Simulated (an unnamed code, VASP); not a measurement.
# Cross-check of InP between VASP and the unnamed code, part 2 of 3

Aim: how closely do two programs agree when they are given the same cell, functional and k mesh? The structure shown comes from an earlier run, which isn't shown and may have moved the atoms alone.

VASP 6.6.1 and the unnamed code.

So far: Set-up; the unnamed code: elastic constants, LDA.

### 3. VASP: elastic constants, LDA

Level of this step: LDA; plane waves and PAW (In_d, P) (VASP).

The same cell, functional (in two slightly different forms), mesh and smearing now go to VASP, with its own data sets.

Lines of VASP's logs that name or quote its potential files are left out.

INCAR reads:

```
SYSTEM = InP
PREC = Accurate
ENCUT = 500
EDIFF = 1E-08
NELM = 120
ISMEAR = 0
SIGMA = 0.02
LREAL = .FALSE.
ALGO = Normal
GGA = CA
NBANDS = 15
LORBIT = 11
LWAVE = .FALSE.
LCHARG = .FALSE.
ISIF = 3
IBRION = 6
NFREE = 2
POTIM = 0.015
NSW = 1
LASPH = .TRUE.
GGA_COMPAT = .FALSE.
EFERMI = MIDGAP
KPAR = 2
```

POSCAR reads:

```
InP
1.0
    0.0000000000      2.9136023662      2.9136023662
    2.9136023662      0.0000000000      2.9136023662
    2.9136023662      2.9136023662      0.0000000000
In P
1 1
Direct
    0.0000000000      0.0000000000      0.0000000000
    0.2500000000      0.2500000000      0.2500000000
```

KPOINTS reads:

```
Automatic mesh
0
Gamma
10 10 10
0 0 0
```

PAW data sets: In_d and P (LDA family, release 64).

The run is started by

```console
$ mpirun -np 2 vasp_std
```

Numbers of over 12 decimals in the logs are rounded to 6 here.

Output:

```text
[banner, memory and clock lines left out]
running    2 mpi-ranks, on    1 nodes
 distrk:  each k-point on    1 cores,    2 groups
 distr:  one band on    1 cores,    1 groups

 POSCAR found type information on POSCAR InP
 POSCAR found :  2 types and       2 ions
 LDA part: xc-table for (Slater(with rela. corr.)+CA(PZ))
 , standard interpolation
 POSCAR, INCAR and KPOINTS ok, starting setup
 FFT: planning ... GRIDC
 FFT: planning ... GRID_SOFT
 FFT: planning ... GRID
 WAVECAR not read
 entering main loop
       N       E                     dE             d eps       ncg     rms          rms(c)
DAV:   1     0.111429514838E+03    0.11143E+03   -0.83898E+03  1424   0.131E+03
DAV:   2    -0.238657143370E+01   -0.11382E+03   -0.10923E+03  1515   0.310E+02
DAV:   3    -0.991121836890E+01   -0.75246E+01   -0.74859E+01  1907   0.798E+01
DAV:   4    -0.101072664946E+02   -0.19605E+00   -0.19599E+00  1726   0.141E+01
DAV:   5    -0.101174250893E+02   -0.10159E-01   -0.10158E-01  2178   0.279E+00    0.599E+00
DAV:   6    -0.972262395186E+01    0.39480E+00   -0.61204E-01  2237   0.137E+01    0.357E+00
DAV:   7    -0.967959441518E+01    0.43030E-01   -0.15314E-01  2017   0.333E+00    0.119E+00
DAV:   8    -0.967436400437E+01    0.52304E-02   -0.14058E-02  1900   0.145E+00    0.399E-01
DAV:   9    -0.967412515381E+01    0.23885E-03   -0.11218E-03  1956   0.405E-01    0.184E-01
DAV:  10    -0.967415653269E+01   -0.31379E-04   -0.15894E-04  2220   0.155E-01    0.114E-01
DAV:  11    -0.967415997795E+01   -0.34453E-05   -0.31399E-05  2220   0.896E-02    0.698E-02
DAV:  12    -0.967415754455E+01    0.24334E-05   -0.53817E-06  1753   0.202E-02    0.122E-02
DAV:  13    -0.967415752515E+01    0.19406E-07   -0.44357E-07  1788   0.366E-03    0.101E-02
DAV:  14    -0.967415750378E+01    0.21366E-07   -0.34651E-08  1809   0.300E-03    0.309E-03
DAV:  15    -0.967415749274E+01    0.11043E-07   -0.34176E-08  1802   0.175E-03    0.745E-04
DAV:  16    -0.967415749283E+01   -0.91632E-10   -0.16635E-09   957   0.265E-04
   1 F= -.96741575E+01 E0= -.96741575E+01  d E =-.192924-103
[... from here on, the cycles between the ionic steps are left out ...]
   2 F= -.96708039E+01 E0= -.96708039E+01  d E =-.834489E-72
   3 F= -.96705311E+01 E0= -.96705311E+01  d E =-.939849-115
   9 F= -.96716309E+01 E0= -.96716309E+01  d E =-.117094E-95
  10 F= -.96716307E+01 E0= -.96716307E+01  d E =-.117214E-95
  11 F= -.96716309E+01 E0= -.96716309E+01  d E =-.116658E-95
  12 F= -.96716307E+01 E0= -.96716307E+01  d E =-.117114E-95
  13 F= -.96716309E+01 E0= -.96716309E+01  d E =-.117184E-95
  14 F= -.96732244E+01 E0= -.96732244E+01  d E =-.883385E-95
  15 F= -.96732244E+01 E0= -.96732244E+01  d E =-.875033E-95
  16 F= -.96732314E+01 E0= -.96732314E+01  d E =-.887403E-95
 Finite differences progress:
  Degree of freedom:   8/  8
  Displacement:        1/  2
  Total:              15/ 16
 bond charge predicted
       N       E                     dE             d eps       ncg     rms          rms(c)
DAV:   1    -0.967153178114E+01    0.16997E-02   -0.25885E-01  5151   0.219E+00    0.247E-01
DAV:   2    -0.967334265480E+01   -0.18109E-02   -0.21068E-02  6798   0.973E-01    0.748E-02
DAV:   3    -0.967324594790E+01    0.96707E-04   -0.41819E-04  6012   0.175E-01    0.331E-02
DAV:   4    -0.967323168244E+01    0.14265E-04   -0.81968E-05  6809   0.790E-02    0.107E-02
DAV:   5    -0.967323147809E+01    0.20435E-06   -0.15062E-05  6152   0.284E-02    0.790E-03
DAV:   6    -0.967323149380E+01   -0.15706E-07   -0.10836E-06  6612   0.925E-03    0.380E-03
DAV:   7    -0.967323144376E+01    0.50041E-07   -0.19936E-07  6655   0.427E-03    0.745E-04
DAV:   8    -0.967323144594E+01   -0.21860E-08   -0.47739E-08  6501   0.147E-03
  17 F= -.96732314E+01 E0= -.96732314E+01  d E =-.886418E-95
 Finite differences progress:
  Degree of freedom:   8/  8
  Displacement:        2/  2
  Total:              16/ 16
```

Parts of OUTCAR (step 3):

```text
ion  position               nearest neighbor table
   1  0.000  0.000  0.000-   2 2.52   2 2.52   2 2.52   2 2.52
   2  0.250  0.250  0.250-   1 2.52   1 2.52   1 2.52   1 2.52

  LATTYP: Found a face centered cubic cell.
 ALAT       =     5.8272047324

 Subroutine GETGRP returns: Found 24 space group operations
 (whereof 24 operations were pure point group operations)

The static configuration has the point symmetry T_d .

 Found     47 irreducible k-points:

   k-points           NKPTS =     47   k-points in BZ     NKDIM =     47   number of bands    NBANDS=     15

   dimension x,y,z NGX =    30 NGY =   30 NGZ =   30
   dimension x,y,z NGXF=    60 NGYF=   60 NGZF=   60

   ENCUT  =  500.0 eV  36.75 Ry    6.06 a.u.   7.51  7.51  7.51*2*pi/ulx,y,z

   NELECT =      18.0000    total number of electrons

 k-points in reciprocal lattice and weights: Automatic mesh
   0.00000000  0.00000000  0.00000000       0.001
   0.10000000  0.00000000  0.00000000       0.008
   0.20000000  0.00000000  0.00000000       0.008
   0.30000000  0.00000000  0.00000000       0.008
   0.40000000  0.00000000  0.00000000       0.008
   0.50000000  0.00000000  0.00000000       0.004
   0.10000000  0.10000000  0.00000000       0.006
   0.20000000  0.10000000  0.00000000       0.024
   0.30000000  0.10000000  0.00000000       0.024
[...]
-0.30000000  0.40000000  0.20000000       0.024
  -0.30000000  0.50000000  0.20000000       0.012

 average (electrostatic) potential at core
       1 -95.0641       2 -83.8357

 E-fermi :   5.5182

 k-point     1 :       0.0000    0.0000    0.0000
  band No.  band energies     occupation
    ...
      5      -8.8585      2.00000
      6      -6.4643      2.00000
      7       5.1726      2.00000
      8       5.2020      2.00000
      9       5.2297      2.00000
     10       5.8068      0.00000
     11       9.1475      0.00000
     12       9.1645      0.00000
     13       9.1833      0.00000
     14      13.5683      0.00000
    ...

 k-point     2 :       0.1000    0.0000    0.0000
  band No.  band energies     occupation
    ...
      5      -8.8586      2.00000
      6      -6.3451      2.00000
      7       3.9739      2.00000
      8       5.0584      2.00000
      9       5.0972      2.00000
     10       6.6208      0.00000
     11       9.2417      0.00000
     12       9.3416      0.00000
     13       9.3723      0.00000
     14      14.1381      0.00000
    ...

 k-point     3 :       0.2000    0.0000    0.0000
  band No.  band energies     occupation
    ...
      5      -8.8575      2.00000
      6      -6.0019      2.00000
      7       2.4022      2.00000
      8       4.7572      2.00000
      9       4.7999      2.00000
     10       6.9353      0.00000
     11       9.7253      0.00000
     12       9.7700      0.00000
     13       9.8830      0.00000
     14      13.6906      0.00000
    ...

  Total        0.0063771      0.0090560      0.0090560      0.0000000      0.1249480      0.0000000
  in kB        0.2065455      0.2933092      0.2933092      0.0000000      4.0468693      0.0000000
  external PRESSURE =       0.2643880 kB  Pullay stress =       0.0000000 kB

  energy-cutoff  :      500.00
  volume of cell :       49.47
      direct lattice vectors                 reciprocal lattice vectors
     0.000000000  2.913602366  2.913602366    -0.171608867  0.171608867  0.171608867
     2.913602366  0.000000000  2.913602366     0.171608867 -0.171608867  0.171608867
     2.913602366  2.913602366  0.000000000     0.171608867  0.171608867 -0.171608867

 POSITION                                       TOTAL-FORCE (eV/Angst)
 -----------------------------------------------------------------------------------
      0.00000      0.00000      0.00000        -0.123455      0.000000      0.000000
      1.44180      1.45680      1.45680         0.123455      0.000000      0.000000
 -----------------------------------------------------------------------------------
    total drift:                               -0.000035     -0.000000     -0.000000

  FREE ENERGIE OF THE ION-ELECTRON SYSTEM (eV)
  ---------------------------------------------------
  free  energy   TOTEN  =        -9.6732314459 eV

  energy  without entropy=       -9.6732314459  energy(sigma->0) =       -9.67323145

  SYMMETRIZED ELASTIC MODULI (kBar)
 Direction    XX          YY          ZZ          XY          YZ          ZX
 --------------------------------------------------------------------------------
 XX        1004.3279    567.1177    567.1177     -0.0000     -0.0000      0.0000
 YY         567.1177   1004.3279    567.1177      0.0000      0.0000     -0.0000
 ZZ         567.1177    567.1177   1004.3279     -0.0000      0.0000     -0.0000
 XY          -0.0000      0.0000     -0.0000    728.8910      0.0000      0.0000
 YZ          -0.0000      0.0000      0.0000      0.0000    728.8910      0.0000
 ZX           0.0000     -0.0000     -0.0000      0.0000      0.0000    728.8910
 --------------------------------------------------------------------------------

 Eigenvectors and eigenvalues of the dynamical matrix
 ----------------------------------------------------

   1 f  =    9.084269 THz    57.078145 2PiTHz  303.018593 cm-1    37.569500 meV
             X         Y         Z           dx          dy          dz
      0.000000  0.000000  0.000000    -0.461610    0.000000    0.000000
      1.456801  1.456801  1.456801     0.887083    0.000000    0.000000

   2 f  =    9.084269 THz    57.078145 2PiTHz  303.018593 cm-1    37.569500 meV
             X         Y         Z           dx          dy          dz
      0.000000  0.000000  0.000000     0.000000   -0.461610    0.000000
      1.456801  1.456801  1.456801     0.000000    0.887083    0.000000

   3 f  =    9.084269 THz    57.078145 2PiTHz  303.018593 cm-1    37.569500 meV
             X         Y         Z           dx          dy          dz
      0.000000  0.000000  0.000000     0.000000    0.000000   -0.461610
      1.456801  1.456801  1.456801     0.000000    0.000000    0.887083

   4 f/i=    0.007033 THz     0.044189 2PiTHz    0.234595 cm-1     0.029086 meV
             X         Y         Z           dx          dy          dz
      0.000000  0.000000  0.000000    -0.887083    0.000000    0.000000
      1.456801  1.456801  1.456801    -0.461610    0.000000    0.000000

   5 f/i=    0.007033 THz     0.044189 2PiTHz    0.234595 cm-1     0.029086 meV
             X         Y         Z           dx          dy          dz
      0.000000  0.000000  0.000000     0.000000    0.887083    0.000000
      1.456801  1.456801  1.456801     0.000000    0.461610    0.000000

   6 f/i=    0.007033 THz     0.044189 2PiTHz    0.234595 cm-1     0.029086 meV
             X         Y         Z           dx          dy          dz
      0.000000  0.000000  0.000000     0.000000    0.000000    0.887083
      1.456801  1.456801  1.456801     0.000000    0.000000    0.461610

 ELASTIC MODULI CONTR FROM IONIC RELAXATION (kBar)
 Direction    XX          YY          ZZ          XY          YZ          ZX
 --------------------------------------------------------------------------------
 XX          -0.0000      0.0000      0.0000     -0.0000      0.0000     -0.0000
 YY           0.0000     -0.0000      0.0000     -0.0000     -0.0000      0.0000
 ZZ           0.0000      0.0000     -0.0000      0.0000     -0.0000     -0.0000
 XY          -0.0000     -0.0000      0.0000   -272.9811     -0.0000      0.0000
 YZ           0.0000     -0.0000     -0.0000     -0.0000   -272.9811      0.0000
 ZX          -0.0000      0.0000     -0.0000      0.0000      0.0000   -272.9811
 --------------------------------------------------------------------------------

 TOTAL ELASTIC MODULI (kBar)
 Direction    XX          YY          ZZ          XY          YZ          ZX
 --------------------------------------------------------------------------------
 XX        1004.3279    567.1177    567.1177     -0.0000      0.0000     -0.0000
 YY         567.1177   1004.3279    567.1177     -0.0000     -0.0000      0.0000
 ZZ         567.1177    567.1177   1004.3279      0.0000     -0.0000     -0.0000
 XY          -0.0000     -0.0000      0.0000    455.9099     -0.0000      0.0000
 YZ           0.0000     -0.0000     -0.0000     -0.0000    455.9099      0.0000
 ZX          -0.0000      0.0000     -0.0000      0.0000      0.0000    455.9099
 --------------------------------------------------------------------------------

 total charge
# of ion       s       p       d       tot
------------------------------------------
    1        0.847   0.801   9.898  11.547
    2        1.034   1.494   0.000   2.528
--------------------------------------------------
tot          1.881   2.295   9.898  14.075

[... 3 further parts left out ...]
```

The last energy, forces, stress and levels in OUTCAR belong to the last displaced cell, not to the cell of POSCAR.

Levels, forces or a CONTCAR printed for this step are those of its last displaced cell, not of the structure at rest.

### 4. Comparison

Known differences besides the potentials themselves: the two LDA forms differ slightly; the cutoff is 420 eV in the unnamed code and 500 eV in VASP; VASP's log shows a relativistic correction to its local exchange, the unnamed code's none; VASP takes each elastic constant from one size of strain, the unnamed code from those that its log lists. Total energies have different zeros and are not compared.

Both answers:

```tsv
quantity	unnamed code	VASP	difference
C11 (GPa)	100.5	100.4	+0.08 %
C22 (GPa)	100.5	100.4	+0.08 %
C33 (GPa)	100.5	100.4	+0.08 %
C12 (GPa)	56.5	56.7	-0.35 %
C13 (GPa)	56.5	56.7	-0.35 %
C23 (GPa)	56.5	56.7	-0.35 %
C44 (GPa)	45.4	45.6	-0.40 %
C55 (GPa)	45.4	45.6	-0.40 %
C66 (GPa)	45.4	45.6	-0.40 %
```

### 5. The unnamed code: elastic constants, PBEsol, pair 2

Elastic constants are differences of stresses under small strains, so they test the stress and the mesh. The cell compared in this pair holds 50.53 Å³, against 49.47 Å³ for the pair before.

The structure shown comes from an earlier run, which isn't shown and may have moved the atoms alone.

input.yaml reads:

```yaml
crystal:
  lattice:
    - [0.0, 2.93435, 2.93435]
    - [2.93435, 0.0, 2.93435]
    - [2.93435, 2.93435, 0.0]
  atoms:
    - { symbol: In, position: [0.0, 0.0, 0.0] }
    - { symbol: P, position: [0.25, 0.25, 0.25] }
kpoints:
  mp_grid: { grid: [10, 10, 10] }
hamiltonian:
  xc: pbesol
scf:
  occupations: { method: gaussian, width: 0.02 }
output:
  forces: true
  stress: true
  eigenvalues: true
elastic:
  mode: relaxed_ion
  stencil: two_point
```

The run is started by

```console
$ dft run input.yaml --threads 4 --pin off --max-ram 8192MiB --backend cpu --events-out ev --progress --plain --runs-dir out
```

Output:

```text
[...]
Crystal: 2 atoms, lattice volume = 50.532 Å³
Basis set: ecut = 420 eV, 965 PW (Γ), exchange–correlation on 60×60×60 points (8 copies of the dense FFT grid, shifted against one another)
Bands: 13, of which v1, the nominal top of the filled ones, is band 9 counted from 1 (8 counted from 0)
Symmetry: 24 space group operations
[...]
k-points: 47 of 1000 (time reversal used)
[...]
2.000e-3      -0.1422       -6265.8668789       4   22018   1002   relax 0 steps, max|allowed force component| 1.94e-16 eV/Å
[...]
δ    σ_23 (GPa)             F (eV)   n_scf  n_hpsi   n_pw
    -2.000e-3      -0.0865       -6265.8666979       3   29694    999   relax 3 steps, max|allowed force component| 6.45e-8 eV/Å
     2.000e-3       0.0865       -6265.8666979       3   29915    999   relax 2 steps, max|allowed force component| 2.74e-6 eV/Å
[key lines of the parts left out:]
SCF converged after 9 iterations
Free energy (F): -6265.866726 eV
Fermi energy:    7.140879 eV
P = ⅓ Tr σ = 0.3341 GPa (3.341 kbar)
```

Run time: 14 s. Hardware: 4 threads of Intel Xeon Platinum 8488C (Sapphire Rapids), shared host; peak memory 0.55 GiB.

### 6. VASP: elastic constants, PBEsol, pair 2

The same cell, functional, mesh and smearing now go to VASP, with its own data sets.

INCAR: that of step 3 with these lines changed.

```diff
@@ -9,3 +9,3 @@
 ALGO = Normal
-GGA = CA
+GGA = PS
 NBANDS = 15
```

POSCAR reads:

```
InP
1.0
    0.0000000000      2.9343500000      2.9343500000
    2.9343500000      0.0000000000      2.9343500000
    2.9343500000      2.9343500000      0.0000000000
In P
1 1
Direct
    0.0000000000      0.0000000000      0.0000000000
    0.2500000000      0.2500000000      0.2500000000
```

KPOINTS is that of step 3.

PAW data sets: In_d and P (PBE family, release 64).

The run is started by

```console
$ mpirun -np 2 vasp_std
```

Output:

```text
[banner, memory and clock lines left out]
running    2 mpi-ranks, on    1 nodes
[...]
|                                                                             |
|               ----> ADVICE to this user running VASP <----                  |
|                                                                             |
|     You enforced a specific xc type in the INCAR file but a different       |
|     [... a line on the potential file left out ...]
|     I HOPE YOU KNOW WHAT YOU ARE DOING!                                     |
|                                                                             |

 LDA part: xc-table for (Slater+PW92), standard interpolation
 POSCAR, INCAR and KPOINTS ok, starting setup
[...]
entering main loop
       N       E                     dE             d eps       ncg     rms          rms(c)
DAV:   1     0.112008286351E+03    0.11201E+03   -0.82841E+03  1410   0.128E+03
DAV:   2    -0.208204996170E+01   -0.11409E+03   -0.10967E+03  1522   0.307E+02
DAV:   3    -0.935713119954E+01   -0.72751E+01   -0.72410E+01  1886   0.784E+01
DAV:   4    -0.955042655828E+01   -0.19330E+00   -0.19324E+00  1746   0.137E+01
[...]
DAV:  14    -0.915635581446E+01   -0.86811E-07   -0.17694E-07  1683   0.425E-03    0.170E-03
DAV:  15    -0.915635579675E+01    0.17704E-07   -0.83462E-09  1441   0.912E-04    0.120E-03
DAV:  16    -0.915635580020E+01   -0.34472E-08   -0.12697E-09   992   0.416E-04
   1 F= -.91563558E+01 E0= -.91563558E+01  d E =-.705982-100
[... from here on, the cycles between the ionic steps are left out ...]
   2 F= -.91545158E+01 E0= -.91545158E+01  d E =-.338314E-69
   9 F= -.91539015E+01 E0= -.91539015E+01  d E =-.145978E-92
  10 F= -.91539011E+01 E0= -.91539011E+01  d E =-.146325E-92
  11 F= -.91539015E+01 E0= -.91539015E+01  d E =-.145414E-92
  12 F= -.91539011E+01 E0= -.91539011E+01  d E =-.146311E-92
  13 F= -.91539015E+01 E0= -.91539015E+01  d E =-.145958E-92
  14 F= -.91554609E+01 E0= -.91554609E+01  d E =-.151431E-91
  15 F= -.91554609E+01 E0= -.91554609E+01  d E =-.151551E-91
  16 F= -.91554641E+01 E0= -.91554641E+01  d E =-.151889E-91
  17 F= -.91554641E+01 E0= -.91554641E+01  d E =-.151813E-91
 Finite differences progress:
  Degree of freedom:   8/  8
  Displacement:        2/  2
  Total:              16/ 16
```

Parts of OUTCAR (step 6):

```text
  Total        0.1021454      0.1046681      0.1046681      0.0000000      0.1206101      0.0000000
  in kB        3.2386480      3.3186313      3.3186313      0.0000000      3.8240923      0.0000000
  external PRESSURE =       3.2919702 kB  Pullay stress =       0.0000000 kB

 POSITION                                       TOTAL-FORCE (eV/Angst)
 -----------------------------------------------------------------------------------
      0.00000      0.00000      0.00000        -0.118832     -0.000000     -0.000000
      1.45217      1.46717      1.46717         0.118832      0.000000      0.000000
 -----------------------------------------------------------------------------------
    total drift:                                0.000018     -0.000000     -0.000000

  FREE ENERGIE OF THE ION-ELECTRON SYSTEM (eV)
  ---------------------------------------------------
  free  energy   TOTEN  =        -9.1554640936 eV

  energy  without entropy=       -9.1554640936  energy(sigma->0) =       -9.15546409

[... 1 part as in an earlier step ...]

[... 2 further parts left out ...]
[key lines of the parts left out:]
E-fermi :   5.3589
```

The PAW data sets were made with PBE, which is usual practice but a small mismatch for other functionals.

Levels, forces or a CONTCAR printed for this step are those of its last displaced cell, not of the structure at rest.

### 7. Comparison

What differs besides the data sets and the points named for the pairs above, as far as they apply: the unnamed code makes its cores anew for this functional, VASP keeps those of its PBE data sets. Total energies have different zeros and are not compared.

The two programs side by side:

```tsv
quantity	unnamed code	VASP	difference
C11 (GPa)	96.2	95.4	+0.78 %
C22 (GPa)	96.2	95.4	+0.78 %
C33 (GPa)	96.2	95.4	+0.78 %
C12 (GPa)	54.5	53.9	+0.97 %
C13 (GPa)	54.5	53.9	+0.97 %
C23 (GPa)	54.5	53.9	+0.97 %
C44 (GPa)	43.3	43.4	-0.35 %
C55 (GPa)	43.3	43.4	-0.35 %
C66 (GPa)	43.3	43.4	-0.35 %
```

[end of part 2 of 3]

[Lines on the potential files, build, host, timing and source positions are cut from VASP's logs without a mark.]

[Logs are printed without paths, hosts, clocks, repeated set-up lines and the standing remarks that a program may print on its own settings, such as how far it seeks lower states.]

[Hosts, paths, dates, database ids (printed as entryN), source tags and the programs' standing remarks are cut or masked in the printed files.]

[VASP runs that did not converge can be left out without a line of their own.]
